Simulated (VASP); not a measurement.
# ZnPt3 (P4/mmm) in VASP: notebook, part 2 of 2

VASP 6.6.1. Earlier steps stand in the parts before.

### 3 Single point, PBEsol (13.38 Å³/atom)

File INCAR:

```
PREC = Accurate ; ENCUT = 520
EDIFF = 1E-7 ; ISMEAR = 0
SIGMA = 0.15 ; LREAL = F
LASPH = T ; NELM = 100
ALGO = Fast ; ISIF = 2
LWAVE = F ; LCHARG = F
GGA = PS ; NBANDS = 29
```

File KPOINTS:

```
Automatic mesh
0
Gamma
  12 12 12
```

File POSCAR:

```
ZnPt3
1.0
    3.8704427507      0.0000000000      0.0000000000
    0.0000000000      3.8704427507      0.0000000000
    0.0000000000      0.0000000000      3.5724186589
Zn Pt
1 3
Direct
    0.0000000000      0.0000000000      0.0000000000
    0.0000000000      0.5000000000      0.5000000000
    0.5000000000      0.0000000000      0.5000000000
    0.5000000000      0.5000000000      0.0000000000
```

Potentials or basis: VASP PAW PBE potentials, release 64 (Zn, Pt).

The run is started by

```
> cat potpaw_PBE.64/Zn/POTCAR potpaw_PBE.64/Pt/POTCAR > POTCAR
> mpirun -np 1 vasp_std > vasp.out
```

OUTCAR:

```text
PREC = Accurate
   ENCUT = 520
   EDIFF = 1E-7
   ISMEAR = 0
   LREAL = F
   LASPH = T
   NELM = 100
   ISIF = 2
   GGA = PS

 ion  position               nearest neighbor table
   1  0.000  0.000  0.000-   2 2.63   3 2.63   2 2.63   3 2.63   2 2.63   2 2.63   3 2.63   3 2.63
                             4 2.74   4 2.74   4 2.74   4 2.74
   2  0.000  0.500  0.500-   1 2.63   4 2.63   1 2.63   4 2.63   1 2.63   1 2.63   4 2.63   4 2.63
                             3 2.74   3 2.74   3 2.74   3 2.74
   3  0.500  0.000  0.500-   1 2.63   4 2.63   1 2.63   4 2.63   4 2.63   4 2.63   1 2.63   1 2.63
[... 975 lines left out ...]
  --------------------------------------------------------------------------------------
  -------------------------------------------------------------------------------------
  Total        7.8703135      7.8703135     10.7558833      0.0000000      0.0000000      0.0000000
  in kB      235.6237004    235.6237004    322.0127137      0.0000000      0.0000000      0.0000000
  external PRESSURE =     264.4200381 kB  Pullay stress =       0.0000000 kB

 VOLUME and BASIS-vectors are now :
 -----------------------------------------------------------------------------
  energy-cutoff  :      520.00
  volume of cell :       53.52
      direct lattice vectors                 reciprocal lattice vectors
     3.870442751  0.000000000  0.000000000     0.258368374  0.000000000  0.000000000
     0.000000000  3.870442751  0.000000000     0.000000000  0.258368374  0.000000000
     0.000000000  0.000000000  3.572418659     0.000000000  0.000000000  0.279922399

 POSITION                                       TOTAL-FORCE (eV/Angst)
 -----------------------------------------------------------------------------------
      0.00000      0.00000      0.00000         0.000000      0.000000      0.000000
      0.00000      1.93522      1.78621         0.000000      0.000000      0.000000
      1.93522      0.00000      1.78621         0.000000      0.000000      0.000000
      1.93522      1.93522      0.00000         0.000000      0.000000      0.000000
 -----------------------------------------------------------------------------------
    total drift:                                0.000000      0.000000     -0.000000

  FREE ENERGIE OF THE ION-ELECTRON SYSTEM (eV)
  ---------------------------------------------------
  free  energy   TOTEN  =       -23.3409555166 eV

  energy  without entropy=      -23.3077078015  energy(sigma->0) =      -23.32433166
```

Wall time 2.2 min (1 thread of Intel Xeon 6975P-C (Granite Rapids), shared host); peak memory 0.36 GiB.

Results:

- Free energy: -23.3410 eV
- Pressure: 26.4 GPa
- Band gap on the k mesh: zero (bands 21 and 22 overlap by 1.33 eV)

Stress tensor (GPa, compression positive):
```
23.56  0.00  0.00
 0.00 23.56  0.00
 0.00  0.00 32.20
```

Caveat: the cell stands under pressure; the PAW data sets were made with another functional, which shifts forces and pressure a little; spin-orbit coupling is left out, which moves the levels of the heavy elements.

### 4 Single point, PBEsol (15.71 Å³/atom)

This run uses another cell than the first one, of 15.71 Å³/atom.

File INCAR:

```
  PREC = Accurate
  ENCUT = 520
  EDIFF = 1E-6
  ISMEAR = 0
  SIGMA = 0.15
  LREAL = False
  LASPH = True
  NELM = 100
  ALGO = Fast
  ISIF = 2
  LWAVE = False
  LCHARG = False
  GGA = PS
  NBANDS = 29
```

KPOINTS is that of step 3.

File POSCAR:

```
ZnPt3
1.0
    4.0828686678      0.0000000000      0.0000000000
    0.0000000000      4.0828686678      0.0000000000
    0.0000000000      0.0000000000      3.7684877803
Zn Pt
1 3
Direct
    0.0000000000      0.0000000000      0.0000000000
    0.0000000000      0.5000000000      0.5000000000
    0.5000000000      0.0000000000      0.5000000000
    0.5000000000      0.5000000000      0.0000000000
```

The run is started by

```
> cat potpaw_PBE.64/Zn/POTCAR potpaw_PBE.64/Pt/POTCAR > POTCAR
> mpirun -np 1 vasp_std > vasp.out
```

It took 2.6 min on 1 thread of Intel Xeon 6975P-C (Granite Rapids), shared host; peak memory 0.4 GiB.

It converged, with:

```
Free energy            : -23.4826 eV
Pressure               : -14.9 GPa
Band gap on the k mesh : zero (bands 21 and 22 overlap by 1.33 eV)
```

Stress tensor (GPa, compression positive):
```
-16.47   0.00   0.00
  0.00 -16.47   0.00
  0.00   0.00 -11.81
```

Levels at points of the mesh, in eV from the Fermi level:
```csv
k point,band 18,band 19,band 20,band 21,band 22,band 23,band 24,band 25
"(0.00, 0.00, 0.00)",0.21,0.28,0.82,0.82,0.84,0.84,2.26,6.13
"(0.50, 0.00, 0.00)",-1.74,-1.61,-1.48,-0.46,0.84,4.92,6.01,6.18
"(0.50, 0.50, 0.00)",-2.24,-1.61,-1.55,-1.39,-0.15,1.36,1.36,8.53
"(0.00, 0.00, 0.50)",-2.00,-1.78,-1.41,-0.84,0.29,4.25,6.45,6.71
"(0.50, 0.00, 0.50)",-1.96,-1.31,-1.12,-1.04,0.20,2.04,2.05,7.48
"(0.50, 0.50, 0.50)",-0.99,-0.86,-0.86,-0.09,0.13,0.13,0.50,4.01
```

Caveat: the cell stands under tension; the PAW data sets were made with another functional, which shifts forces and pressure a little; spin-orbit coupling is left out, which moves the levels of the heavy elements.

### 5 Overview

```tsv
cell	further INCAR settings	gap on the mesh (eV)	pressure (GPa)
a = 3.669, b = 3.669, c = 3.975 Å, 4 atoms	ALGO = Fast; EDIFF = 1e-06; NBANDS = 29	none	26.8
a = 3.870, b = 3.870, c = 3.572 Å, 4 atoms	ALGO = Fast; EDIFF = 1e-07; NBANDS = 29	none	26.4
a = 4.083, b = 4.083, c = 3.768 Å, 4 atoms	ALGO = Fast; EDIFF = 1e-06; NBANDS = 29	none	-14.9
```

Alike in all rows: task single point; level PBEsol; potentials or basis VASP PAW PBE potentials, release 64 (Zn, Pt); no spin polarisation; k mesh 12 × 12 × 12; cutoff (eV) 520; smearing gaussian 0.15 eV.

Caveats: the PAW data sets were made with another functional, which shifts forces and pressure a little; spin-orbit coupling is left out, which moves the levels of the heavy elements; the cell stands under pressure (at least some runs); the cell stands under tension (at least some runs).

Total energies depend on the potentials used, so only differences within one code and one set of settings carry meaning.
